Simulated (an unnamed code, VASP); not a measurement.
# Cross-check of LaB6 between VASP and the unnamed code

Aim: how closely do two programs agree when they are given the same cell, functional and k mesh? The cell is taken from a series of runs on this material, whose earlier steps may have relaxed, scaled, displaced or heated it; both programs get it as it stands.

Program: the unnamed code. Level of theory: plane waves, with VASP 6.6.1 beside it; r2SCAN. Results are calculated unless marked as measured.

### 1. The starting structure

The structure is cubic, space group Pm-3m (No. 221). The conventional cell has a = 4.155 Å, b = 4.155 Å, c = 4.155 Å, α = 90.00°, β = 90.00°, γ = 90.00°. Nearest to La lie 24 B at 3.05 Å. B has 6 B at 1.66 to 2.49 Å and 4 La at 3.05 Å nearest. Farther neighbours are not listed.

Coordinates:

```cif
data_structure
_symmetry_space_group_name_H-M 'P 1'
_symmetry_Int_Tables_number 1
_cell_length_a 4.1546
_cell_length_b 4.1546
_cell_length_c 4.1546
_cell_angle_alpha 90.000
_cell_angle_beta 90.000
_cell_angle_gamma 90.000
_cell_volume 71.71
loop_
_atom_site_label
_atom_site_type_symbol
_atom_site_fract_x
_atom_site_fract_y
_atom_site_fract_z
_atom_site_occupancy
La1 La 0.00000 0.00000 0.00000 1
B2 B 0.19976 0.50000 0.50000 1
B3 B 0.50000 0.19976 0.50000 1
B4 B 0.80024 0.50000 0.50000 1
B5 B 0.50000 0.80024 0.50000 1
B6 B 0.50000 0.50000 0.19976 1
B7 B 0.50000 0.50000 0.80024 1
```

### 2. VASP: relaxation of cell and atoms, r2SCAN

The relaxed volume is the usual yardstick between codes: in a stiff, nearly cubic crystal its relative difference is about their pressure difference at one cell divided by the bulk modulus.

Lines of VASP's logs that name or quote its potential files are left out.

The input, INCAR:

```
SYSTEM = LaB6
PREC = Accurate
ENCUT = 550
EDIFF = 1E-07
NELM = 200
ISMEAR = 1
SIGMA = 0.2
LREAL = .FALSE.
ALGO = Normal
METAGGA = R2SCAN
LASPH = .TRUE.
NBANDS = 21
LORBIT = 11
LWAVE = .FALSE.
LCHARG = .FALSE.
ISIF = 3
IBRION = 2
NSW = 80
EDIFFG = -0.005
GGA_COMPAT = .FALSE.
NELMIN = 4
LMAXMIX = 6
LMIXTAU = .TRUE.
KPAR = 2
```

The input, POSCAR:

```
LaB6
1.0
    4.1546090000      0.0000000000      0.0000000000
    0.0000000000      4.1546090000      0.0000000000
    0.0000000000      0.0000000000      4.1546090000
La B
1 6
Direct
    0.0000000000      0.0000000000      0.0000000000
    0.1997557412      0.5000000000      0.5000000000
    0.5000000000      0.1997557412      0.5000000000
    0.8002442588      0.5000000000      0.5000000000
    0.5000000000      0.8002442588      0.5000000000
    0.5000000000      0.5000000000      0.1997557412
    0.5000000000      0.5000000000      0.8002442588
```

The input, KPOINTS:

```
Automatic mesh
0
Gamma
6 6 6
0 0 0
```

PAW data sets: La and B (PBE family, release 64).

Started as:

```console
$ mpirun -np 2 vasp_std
```

Numbers of over 12 decimals in the logs are rounded to 6 here.

Output:

```text
[banner, memory and clock lines left out]
running    2 mpi-ranks, on    1 nodes
 distrk:  each k-point on    1 cores,    2 groups
 distr:  one band on    1 cores,    1 groups

 POSCAR found type information on POSCAR LaB
 POSCAR found :  2 types and       7 ions
|                                                                             |
|               ----> ADVICE to this user running VASP <----                  |
|                                                                             |
|     You enforced a specific xc type in the INCAR file but a different       |
|     [... a line on the potential file left out ...]
|     I HOPE YOU KNOW WHAT YOU ARE DOING!                                     |
|                                                                             |

 LDA part: xc-table for (None), standard interpolation
 POSCAR, INCAR and KPOINTS ok, starting setup
 FFT: planning ... GRIDC
 FFT: planning ... GRID_SOFT
 FFT: planning ... GRID
 WAVECAR not read
 entering main loop
       N       E                     dE             d eps       ncg     rms          rms(c)
DAV:   1     0.209764749468E+03    0.20976E+03   -0.11847E+04   840   0.188E+03
DAV:   2    -0.460197454282E+02   -0.25578E+03   -0.22889E+03  1018   0.324E+02
DAV:   3    -0.861396043597E+02   -0.40120E+02   -0.36626E+02  1216   0.153E+02
DAV:   4    -0.877555275490E+02   -0.16159E+01   -0.16097E+01  1548   0.299E+01
DAV:   5    -0.878031207393E+02   -0.47593E-01   -0.47494E-01  1289   0.397E+00    0.926E+00
DAV:   6    -0.779903496443E+02    0.98128E+01   -0.84874E+00  1266   0.187E+01    0.518E+00
DAV:   7    -0.775620173121E+02    0.42833E+00   -0.40123E+00  1446   0.164E+01    0.176E+00
DAV:   8    -0.780412180511E+02   -0.47920E+00   -0.13767E+00  1364   0.114E+01    0.135E+00
DAV:   9    -0.776785545471E+02    0.36266E+00   -0.47161E-01  1590   0.713E+00    0.887E-01
DAV:  10    -0.782047984116E+02   -0.52624E+00   -0.41677E-01  1292   0.608E+00    0.408E-01
DAV:  11    -0.782066156021E+02   -0.18172E-02   -0.32209E-02  1520   0.172E+00    0.271E-01
DAV:  12    -0.782115432888E+02   -0.49277E-02   -0.29615E-02  1244   0.108E+00    0.720E-02
DAV:  13    -0.782125990442E+02   -0.10558E-02   -0.22385E-03  1576   0.510E-01    0.373E-02
DAV:  14    -0.782129304571E+02   -0.33141E-03   -0.20695E-03  1183   0.312E-01    0.239E-02
DAV:  15    -0.782129729912E+02   -0.42534E-04   -0.50816E-04  1244   0.240E-01    0.107E-02
DAV:  16    -0.782133623997E+02   -0.38941E-03   -0.11995E-04  1275   0.128E-01    0.397E-03
DAV:  17    -0.782133888446E+02   -0.26445E-04   -0.15387E-05  1572   0.385E-02    0.197E-03
DAV:  18    -0.782133896304E+02   -0.78575E-06   -0.29851E-06  1026   0.179E-02    0.204E-03
DAV:  19    -0.782133908200E+02   -0.11896E-05   -0.17843E-06  1328   0.110E-02    0.982E-04
DAV:  20    -0.782133911444E+02   -0.32434E-06   -0.23870E-07  1183   0.564E-03    0.235E-04
DAV:  21    -0.782133911626E+02   -0.18193E-07   -0.19831E-08   615   0.195E-03
   1 F= -.78213391E+02 E0= -.78212443E+02  d E =-.782134E+02
[...]
2 F= -.78213018E+02 E0= -.78211990E+02  d E =0.372933E-03
[...]
3 F= -.78213605E+02 E0= -.78212627E+02  d E =-.213883E-03
[...]
4 F= -.78213618E+02 E0= -.78212653E+02  d E =-.128128E-04
 trial-energy change:   -0.000013  1 .order   -0.000010   -0.000064    0.000045
 step:   0.5516(harm=  0.5145)  dis= 0.00022  next Energy=   -78.213626 (dE=-0.209E-04)
 bond charge predicted
       N       E                     dE             d eps       ncg     rms          rms(c)
DAV:   1    -0.782136338716E+02   -0.16087E-04   -0.48046E-04  1221   0.179E-01    0.152E-02
DAV:   2    -0.782136281724E+02    0.56992E-05   -0.28308E-05  1472   0.590E-02    0.655E-03
DAV:   3    -0.782136263770E+02    0.17954E-05   -0.65546E-06  1338   0.213E-02    0.120E-03
DAV:   4    -0.782136260984E+02    0.27858E-06   -0.91662E-07  1417   0.719E-03    0.784E-04
DAV:   5    -0.782136259064E+02    0.19199E-06   -0.45329E-07  1279   0.510E-03    0.381E-04
DAV:   6    -0.782136257901E+02    0.11635E-06   -0.14077E-08   465   0.158E-03    0.218E-04
DAV:   7    -0.782136257436E+02    0.46429E-07   -0.99759E-08   729   0.233E-03
   5 F= -.78213626E+02 E0= -.78212656E+02  d E =-.206979E-04
 curvature:  -0.27 expect dE=-0.125E-06 dE for cont linesearch -0.829E-07
 trial: gam= 0.00000 g(F)=  0.402E-08 g(S)=  0.450E-06 ort =-0.487E-05 (trialstep = 0.811E+00)
 search vector abs. value=  0.454E-06
 reached required accuracy - stopping structural energy minimisation
```

From OUTCAR (step 2):

```text
ion  position               nearest neighbor table
   1  0.000  0.000  0.000-
   2  0.200  0.500  0.500-   4 1.66   3 1.76   5 1.76   6 1.76   7 1.76
   3  0.500  0.200  0.500-   5 1.66   4 1.76   2 1.76   6 1.76   7 1.76
   4  0.800  0.500  0.500-   2 1.66   3 1.76   5 1.76   6 1.76   7 1.76
   5  0.500  0.800  0.500-   3 1.66   2 1.76   4 1.76   6 1.76   7 1.76
   6  0.500  0.500  0.200-   7 1.66   3 1.76   4 1.76   5 1.76   2 1.76
   7  0.500  0.500  0.800-   6 1.66   3 1.76   4 1.76   5 1.76   2 1.76

  LATTYP: Found a simple cubic cell.
 ALAT       =     4.1546090000

 Subroutine GETGRP returns: Found 48 space group operations
 (whereof 48 operations were pure point group operations)

The static configuration has the point symmetry O_h .

 Found     20 irreducible k-points:

   k-points           NKPTS =     20   k-points in BZ     NKDIM =     20   number of bands    NBANDS=     21

   dimension x,y,z NGX =    32 NGY =   32 NGZ =   32
   dimension x,y,z NGXF=    64 NGYF=   64 NGZF=   64

   ENCUT  =  550.0 eV  40.42 Ry    6.36 a.u.   7.94  7.94  7.94*2*pi/ulx,y,z

   NELECT =      29.0000    total number of electrons

 k-points in reciprocal lattice and weights: Automatic mesh
   0.00000000  0.00000000  0.00000000       0.005
   0.16666667  0.00000000  0.00000000       0.028
   0.33333333  0.00000000  0.00000000       0.028
   0.50000000  0.00000000  0.00000000       0.014
   0.16666667  0.16666667  0.00000000       0.056
   0.33333333  0.16666667  0.00000000       0.111
   0.50000000  0.16666667  0.00000000       0.056
   0.33333333  0.33333333  0.00000000       0.056
   0.50000000  0.33333333  0.00000000       0.056
[...]
0.50000000  0.50000000  0.33333333       0.028
   0.50000000  0.50000000  0.50000000       0.005

 average (electrostatic) potential at core
       1-101.5539       2 -25.1902       3 -25.1902       4 -25.1902       5 -25.1902
       6 -25.1902       7 -25.1902

 E-fermi :   8.8291

 k-point     1 :       0.0000    0.0000    0.0000
  band No.  band energies     occupation
    ...
     10       1.2456      2.00000
     11       1.2456      2.00000
     12       6.7632      2.00000
     13       6.7632      2.00000
     14       6.7632      2.00000
     15       9.0156     -0.03323
     16       9.0156     -0.03323
     17       9.0156     -0.03323
     18      10.3942     -0.00000
     19      10.3942     -0.00000
    ...

 k-point     2 :       0.1667    0.0000    0.0000
  band No.  band energies     occupation
    ...
     11       2.7183      2.00000
     12       6.0777      2.00000
     13       6.0777      2.00000
     14       6.8537      2.00000
     15       7.9351      2.00000
     16       9.7789     -0.00000
     17       9.7789     -0.00000
     18      10.4992     -0.00000
     19      10.8867     -0.00000
     20      10.9029     -0.00000
    ...

 k-point     3 :       0.3333    0.0000    0.0000
  band No.  band energies     occupation
    ...
     11       4.4881      2.00000
     12       5.3041      2.00000
     13       5.3041      2.00000
     14       6.7128      2.00000
     15       7.0543      2.00000
     16      10.3779     -0.00000
     17      10.3779     -0.00000
     18      10.5256     -0.00000
     19      11.0103     -0.00000
     20      11.0781     -0.00000
    ...

  Total        0.0046633      0.0046633      0.0046633      0.0000000      0.0000000     -0.0000000
  in kB        0.1043844      0.1043844      0.1043844      0.0000000      0.0000000     -0.0000000
  external PRESSURE =       0.1043844 kB  Pullay stress =       0.0000000 kB

  energy-cutoff  :      550.00
  volume of cell :       71.58
      direct lattice vectors                 reciprocal lattice vectors
     4.151997142 -0.000000000 -0.000000000     0.240847950 -0.000000000 -0.000000000
     0.000000000  4.151997142  0.000000000    -0.000000000  0.240847950 -0.000000000
     0.000000000  0.000000000  4.151997142     0.000000000 -0.000000000  0.240847950

 POSITION                                       TOTAL-FORCE (eV/Angst)
 -----------------------------------------------------------------------------------
      0.00000      0.00000      0.00000        -0.000000      0.000000      0.000000
      0.82998      2.07600      2.07600        -0.000118      0.000000      0.000000
      2.07600      0.82998      2.07600        -0.000000     -0.000118     -0.000000
      3.32202      2.07600      2.07600         0.000118     -0.000000     -0.000000
      2.07600      3.32202      2.07600         0.000000      0.000118      0.000000
      2.07600      2.07600      0.82998        -0.000000     -0.000000     -0.000118
      2.07600      2.07600      3.32202         0.000000      0.000000      0.000118
 -----------------------------------------------------------------------------------
    total drift:                               -0.000000     -0.000000      0.000000

  FREE ENERGIE OF THE ION-ELECTRON SYSTEM (eV)
  ---------------------------------------------------
  free  energy   TOTEN  =       -78.2136257436 eV

  energy  without entropy=      -78.2107160707  energy(sigma->0) =      -78.21265585

 reached required accuracy - stopping structural energy minimisation

 total charge
# of ion       s       p       d       f       tot
--------------------------------------------------
    1        1.970   5.691   0.614   0.209   8.483
    2        0.709   1.364   0.000   0.000   2.073
    3        0.709   1.364   0.000   0.000   2.073
    4        0.709   1.364   0.000   0.000   2.073
    5        0.709   1.364   0.000   0.000   2.073
    6        0.709   1.364   0.000   0.000   2.073
    7        0.709   1.364   0.000   0.000   2.073
--------------------------------------------------
tot          6.222  13.874   0.614   0.209  20.919

[... 3 further parts left out ...]
```

CONTCAR:

```
LaB6
   1.00000000000000
     4.1519971416041175   -0.0000000000000000   -0.0000000000000000
     0.0000000000000000    4.1519971416041175    0.0000000000000000
     0.0000000000000000    0.0000000000000000    4.1519971416041175
  La              B
     1     6
Direct
     0.0000000000000000    0.0000000000000000    0.0000000000000000
     0.1998982397606831    0.5000000000000000    0.5000000000000000
     0.5000000000000000    0.1998982397606831    0.5000000000000000
     0.8001017602393169    0.5000000000000000    0.5000000000000000
     0.5000000000000000    0.8001017602393169    0.5000000000000000
     0.5000000000000000    0.5000000000000000    0.1998982397606831
     0.5000000000000000    0.5000000000000000    0.8001017602393169
```

The run keeps the 48 symmetry operations of its start, so it cannot find a distortion of lower symmetry.

[end of part 1 of 2]

[Lines on the potential files, build, host, timing and source positions are cut from VASP's logs without a mark.]

[Logs are printed without paths, hosts, clocks, repeated set-up lines and the standing remarks that a program may print on its own settings, such as how far it seeks lower states.]

[Hosts, paths, dates, database ids (printed as entryN), source tags and the programs' standing remarks are cut or masked in the printed files.]

[VASP runs that did not converge can be left out without a line of their own.]
